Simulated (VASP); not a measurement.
# Si (P1) in VASP: single point with PBE

Aim: the single point of Si with PBE.

Everything below comes from runs of VASP 6.6.1. Logs are shortened: lines on timing, memory, paths and dates and some standing lists are left out, and cuts for length are marked.

## 1. The cell of the first run

The typed cell holds 8 atoms: a = 3.795 Å, b = 3.795 Å, c = 12.710 Å, α = 90.00°, β = 90.00°, γ = 120.00°.

## 2. Single point, PBE

Input file INCAR:

```
SYSTEM = Si
PREC     = Accurate       ! precision mode
ENCUT    = 520            ! plane-wave cutoff, eV
EDIFF    = 1E-7           ! SCF threshold, eV
ISMEAR   = 0              ! smearing method
SIGMA    = 0.05           ! smearing width, eV
LREAL    = .False.        ! projectors in reciprocal space
LASPH    = .True.         ! aspherical terms in the spheres
NELM     = 100            ! most SCF steps
ALGO     = Normal         ! electronic algorithm
ISIF     = 2              ! what is computed and relaxed
LWAVE    = .False.        ! write WAVECAR
LCHARG   = .True.         ! write CHGCAR
GGA      = PE             ! functional
LELF     = .True.         ! ELF
LVHAR    = .True.       
NBANDS   = 26             ! bands
```

Input file KPOINTS:

```
regular mesh
0
Gamma
  12 12 4
  0 0 0
```

Input file POSCAR:

```
Si
1.0
    3.7948000000      0.0000000000      0.0000000000
   -1.8974000000      3.2863932023      0.0000000000
    0.0000000000      0.0000000000     12.7099000000
Si
8
Direct
    0.0000000000      0.0000000000      0.4062000000
    0.0000000000      0.0000000000      0.9062000000
    0.0000000000      0.0000000000      0.0938000000
    0.0000000000      0.0000000000      0.5938000000
    0.3333333333      0.6666666667      0.3437000000
    0.6535715901      0.2904749958      0.8404931805
    0.3333333333      0.6666666667      0.1563000000
    0.6666666667      0.3333333333      0.6563000000
```

Potentials or basis: VASP PAW PBE potentials, release 64 (Si).

Run with:

```bash
> cat potpaw_PBE.64/Si/POTCAR > POTCAR
> mpirun -np 1 vasp_std > vasp.out
```

OUTCAR:

```text
SYSTEM = Si
   PREC = Accurate
   ENCUT = 520
   EDIFF = 1E-7
   ISMEAR = 0
   LREAL = .False.
   LASPH = .True.
   NELM = 100
   ISIF = 2
   GGA = PE

 ion  position               nearest neighbor table
   1  0.000  0.000  0.406-   5 2.33   5 2.33   5 2.33   4 2.38
   2  0.000  0.000  0.906-   6 2.26   6 2.31   3 2.38   6 2.48
   3  0.000  0.000  0.094-   7 2.33   7 2.33   7 2.33   2 2.38
   4  0.000  0.000  0.594-   8 2.33   8 2.33   8 2.33   1 2.38
   5  0.333  0.667  0.344-   1 2.33   1 2.33   1 2.33   7 2.38
   6  0.654  0.290  0.840-   2 2.26   2 2.31   8 2.35   2 2.48
   7  0.333  0.667  0.156-   3 2.33   3 2.33   3 2.33   5 2.38
   8  0.667  0.333  0.656-   4 2.33   4 2.33   4 2.33   6 2.35

  LATTYP: Found a hexagonal cell.
 ALAT       =     3.7948000000
 C/A-ratio  =     3.3492937704

  Lattice vectors:

 A1 = (   3.7948000000,   0.0000000000,   0.0000000000)
 A2 = (  -1.8974000000,   3.2863932023,   0.0000000000)
 A3 = (   0.0000000000,   0.0000000000,  12.7099000000)

Analysis of symmetry for initial positions (statically):
=====================================================================
 Subroutine PRICEL returns:
 Original cell was already a primitive cell.

 Routine SETGRP: Setting up the symmetry group for a
 hexagonal supercell.

 Subroutine GETGRP returns: Found  1 space group operations
 (whereof  1 operations were pure point group operations)
 out of a pool of 24 trial point group operations.

The static configuration has the point symmetry C_1 .

Analysis of symmetry for dynamics (positions and initial velocities):
=====================================================================
 Subroutine PRICEL returns:
 Original cell was already a primitive cell.

 Routine SETGRP: Setting up the symmetry group for a
 hexagonal supercell.

 Subroutine GETGRP returns: Found  1 space group operations
 (whereof  1 operations were pure point group operations)
 out of a pool of 24 trial point group operations.

The dynamic configuration has the point symmetry C_1 .

 Subroutine INISYM returns: Found  1 space group operations
 (whereof  1 operations are pure point group operations),
 and found     1 'primitive' translations

----------------------------------------------------------------------------------------

                                     Primitive cell

  volume of cell :     158.5078

  direct lattice vectors                    reciprocal lattice vectors
     3.794800000  0.000000000  0.000000000     0.263518499  0.152142476  0.000000000
    -1.897400000  3.286393202  0.000000000     0.000000000  0.304284953  0.000000000
     0.000000000  0.000000000 12.709900000     0.000000000  0.000000000  0.078678825

  length of vectors
     3.794800000  3.794800000 12.709900000     0.304284953  0.304284953  0.078678825

  position of ions in fractional coordinates (direct lattice)
     0.000000000  0.000000000  0.406200000
     0.000000000  0.000000000  0.906200000
     0.000000000  0.000000000  0.093800000
     0.000000000  0.000000000  0.593800000
     0.333333333  0.666666667  0.343700000
     0.653571590  0.290474996  0.840493180
     0.333333333  0.666666667  0.156300000
     0.666666667  0.333333333  0.656300000

  ion indices of the primitive-cell ions
   primitive index   ion index
                 1           1
                 2           2
                 3           3
                 4           4
                 5           5
                 6           6
                 7           7
                 8           8

----------------------------------------------------------------------------------------

 KPOINTS: regular mesh

Automatic generation of k-mesh.
 Grid dimensions read from file:
 generate k-points for:   12   12    4

 Generating k-lattice:

  Cartesian coordinates                     Fractional coordinates (reciprocal lattice)
     0.021959875  0.012678540  0.000000000     0.083333333  0.000000000  0.000000000
     0.000000000  0.025357079  0.000000000     0.000000000  0.083333333  0.000000000
     0.000000000  0.000000000  0.019669706     0.000000000  0.000000000  0.250000000

  Length of vectors
     0.025357079  0.025357079  0.019669706

  Shift w.r.t. Gamma in fractional coordinates (k-lattice)
     0.000000000  0.000000000  0.000000000

 Subroutine IBZKPT returns following result:
 ===========================================

 Found    292 irreducible k-points:

 Following reciprocal coordinates:
            Coordinates               Weight
  0.000000  0.000000  0.000000      1.000000
  0.083333 -0.000000  0.000000      2.000000
  0.000000  0.083333  0.000000      2.000000
 -0.083333  0.083333  0.000000      2.000000
  0.166667 -0.000000  0.000000      2.000000
  0.000000  0.166667  0.000000      2.000000
[... 16 lines left out ...]
  0.166667  0.083333  0.000000      2.000000
 -0.083333  0.250000  0.000000      2.000000
 [... further k-points ...]
   k-points           NKPTS =    292   k-points in BZ     NKDIM =    292   number of bands    NBANDS=     26
   number of dos      NEDOS =    301   number of ions     NIONS =      8
   total plane-waves  NPLWV =  75264
   dimension x,y,z NGX =    28 NGY =   28 NGZ =   96
   dimension x,y,z NGXF=    56 NGYF=   56 NGZF=  192
   ions per type =               8
   NGX,Y,Z   is equivalent  to a cutoff of  12.27, 12.27, 12.56 a.u.
   NGXF,Y,Z  is equivalent  to a cutoff of  24.53, 24.53, 25.11 a.u.
 SYSTEM =  Si
   PREC   = accura    normal or accurate (medium, high low for compatibility)
   ISTART =      0    job   : 0-new  1-cont  2-samecut
   ICHARG =      2    charge: 1-file 2-atom 10-const
   ISPIN  =      1    spin polarized calculation?
   LNONCOLLINEAR =      F non collinear calculations
   LSORBIT =      F    spin-orbit coupling
   LASPH  =      T    aspherical Exc in radial PAW
   ENCUT  =  520.0 eV  38.22 Ry    6.18 a.u.   7.06  7.06 23.63*2*pi/ulx,y,z
   NELM   =    100;   NELMIN=  2; NELMDL= -5     # of ELM steps
   EDIFF  = 0.1E-06   stopping-criterion for ELM
   LREAL  =      F    real-space projection
   EDIFFG = 0.1E-05   stopping-criterion for IOM
   NSW    =      0    number of steps for IOM
   IBRION =     -1    ionic relax: 0-MD 1-quasi-New 2-CG
   NFREE  =      0    steps in history (QN), initial steepest desc. (CG)
   ISIF   =      2    stress and relaxation
   ISYM   =      2    0-nonsym 1-usesym 2-fastsym
   POTIM  = 0.5000    time-step for ionic-motion
   TEBEG  =    0.0;   TEEND  =   0.0 temperature during run
   PSTRESS=    0.0 pullay stress
   NELECT =      32.0000    total number of electrons
   NUPDOWN=      -1.0000    fix difference up-down
   EMIN   =  10.00;   EMAX   =-10.00  energy-range for DOS
   EFERMI =   0.00;   METHOD = LEGACY
   ISMEAR =     0;   SIGMA  =   0.05  broadening in eV -4-tet -1-fermi 0-gaus
   EFERMI_NEDOS =   21; number of points for ismear=-14 and -15
   IALGO  =     38    algorithm
   IMIX   =      4    mixing-type and parameters
     AMIX     =   0.40;   BMIX     =  1.00
     AMIX_MAG =   1.60;   BMIX_MAG =  1.00
  volume/ion in A,a.u.               =      19.81       133.71
  Fermi-wavevector in a.u.,A,eV,Ry     =   0.960376  1.814848 12.548954  0.922322
  Thomas-Fermi vector in A             =   2.089655
   LORBIT       =      0    0 simple, 1 ext, 2 COOP (PROOUT), +10 PAW based schemes
   GGA     = PE    functional components
   LHFCALC =     F    Hartree Fock is set to
   AEXX    =    0.0000 exact exchange contribution
   IVDW    =     0    specifies the selected vdW correction
   LEPSILON=     F    determine dielectric tensor
   LRPA    =     F    only Hartree local field effects (RPA)
 non-spin polarized calculation
 Gauss-broadening in eV      SIGMA  =   0.05
  energy-cutoff  :      520.00
  volume of cell :      158.51
 maximum number of plane-waves:      4292
   NGX = 15   NGY = 15   NGZ = 47

 number of electron      32.0000001 magnetization

 Free energy of the ion-electron system (eV)
  ---------------------------------------------------
  ext. energy  EPLUGINS =         0.00000000
  ---------------------------------------------------
  free energy    TOTEN  =       -43.16707426 eV

  energy without entropy =      -43.16707252  energy(sigma->0) =      -43.16707339

 E-fermi :   6.4681     XC(G=0):  -9.4510

 val. band max:        6.3671475420   @ k =   0.0000   0.0000   0.0000
 cond. band min:       6.5781068581   @ k =   0.0000   0.4167   0.0000
 fundamental gap:      0.2109593162
 Fermi energy:         6.4681363521

 k-point     1 :       0.0000    0.0000    0.0000
  band No.  band energies     occupation
      1      -6.1155      2.00000
      2      -5.3803      2.00000
      3      -5.2980      2.00000
      4      -3.8887      2.00000
      5      -1.0942      2.00000
      6       1.8101      2.00000
[... 18 lines left out ...]
     25       9.5710      0.00000
     26       9.6910      0.00000

 k-point     2 :       0.0833   -0.0000    0.0000
  band No.  band energies     occupation
      1      -6.0322      2.00000
      2      -5.2981      2.00000
      3      -5.2152      2.00000
      4      -3.8046      2.00000
      5      -1.0468      2.00000
      6       1.8250      2.00000
[... 18 lines left out ...]
     25       9.4965      0.00000
     26       9.7894      0.00000

 k-point     3 :       0.0000    0.0833    0.0000
  band No.  band energies     occupation
      1      -6.0330      2.00000
      2      -5.2985      2.00000
      3      -5.2165      2.00000
      4      -3.8057      2.00000
      5      -1.0462      2.00000
      6       1.8241      2.00000
[... 572 lines left out ...]
 k-point    23 :       0.1667    0.0833    0.0000
  band No.  band energies     occupation
      1      -5.5423      2.00000
      2      -4.8157      2.00000
      3      -4.7312      2.00000
      4      -3.3113      2.00000
      5      -0.8591      2.00000
      6       1.5085      2.00000
[... 18 lines left out ...]
     25      10.1502      0.00000
     26      10.3482      0.00000

 k-point    24 :      -0.0833    0.2500    0.0000
  band No.  band energies     occupation
      1      -5.5441      2.00000
      2      -4.8171      2.00000
      3      -4.7338      2.00000
      4      -3.3143      2.00000
      5      -0.8556      2.00000
      6       1.4984      2.00000
[... 18 lines left out ...]
     25      10.1499      0.00000
     26      10.3981      0.00000

 [... further k-points ...]

------------------------ aborting loop because EDIFF is reached ----------------------------------------

  FORCE on cell =-STRESS in cart. coord.  units (eV):
  Direction    XX          YY          ZZ          XY          YZ          ZX
  --------------------------------------------------------------------------------------
  -------------------------------------------------------------------------------------
  Total        5.3927053      3.1889585      0.4652697     -0.3003459     -0.8425877      0.3189436
  in kB       54.5088123     32.2336066      4.7028898     -3.0358600     -8.5167745      3.2238438
  external PRESSURE =      30.4817696 kB  Pullay stress =       0.0000000 kB

 VOLUME and BASIS-vectors are now :
 -----------------------------------------------------------------------------
  energy-cutoff  :      520.00
  volume of cell :      158.51
      direct lattice vectors                 reciprocal lattice vectors
     3.794800000  0.000000000  0.000000000     0.263518499  0.152142476  0.000000000
    -1.897400000  3.286393202  0.000000000     0.000000000  0.304284953  0.000000000
     0.000000000  0.000000000 12.709900000     0.000000000  0.000000000  0.078678825

 POSITION                                       TOTAL-FORCE (eV/Angst)
 -----------------------------------------------------------------------------------
      0.00000      0.00000      5.16276         0.006745     -0.028097      0.339784
      0.00000      0.00000     11.51771         0.515487     -1.490501      0.269121
      0.00000      0.00000      1.19219        -0.004569      0.008219     -0.366651
      0.00000      0.00000      7.54714        -0.002753      0.017399     -0.367013
     -0.00000      2.19093      4.36839        -0.001973      0.007902     -0.158377
      1.92903      0.95462     10.68258        -0.536460      1.577269      0.232390
     -0.00000      2.19093      1.98656         0.000135      0.001211      0.146334
      1.89740      1.09546      8.34151         0.023389     -0.093403     -0.095587
 -----------------------------------------------------------------------------------
    total drift:                               -0.000006     -0.000009     -0.000011

  FREE ENERGIE OF THE ION-ELECTRON SYSTEM (eV)
  ---------------------------------------------------
  free  energy   TOTEN  =       -43.1670742584 eV

  energy  without entropy=      -43.1670725205  energy(sigma->0) =      -43.16707339
```

Run time: 10 min. Hardware: 1 thread of Intel Xeon 6975P-C (Granite Rapids), shared host; peak memory 0.82 GiB.

What came out:

```
Free energy            : -43.1671 eV
Pressure               : 3.0 GPa
Largest force          : 1.682 eV/Å
Band gap on the k mesh : 0.21 eV, indirect (least direct gap 1.20 eV)
```

Forces in eV/Å, atoms in the order of the input:
```
Si   0.007 -0.028  0.340
Si   0.515 -1.491  0.269
Si  -0.005  0.008 -0.367
Si  -0.003  0.017 -0.367
Si  -0.002  0.008 -0.158
Si  -0.536  1.577  0.232
Si   0.000  0.001  0.146
Si   0.023 -0.093 -0.096
```

Stress tensor (GPa, compression positive):
```
 5.45 -0.30  0.32
-0.30  3.22 -0.85
 0.32 -0.85  0.47
```

Caveat: forces of over 1 eV/Å act on the atoms, so gaps and moduli don't describe the material at rest. A k mesh can miss the band edges.
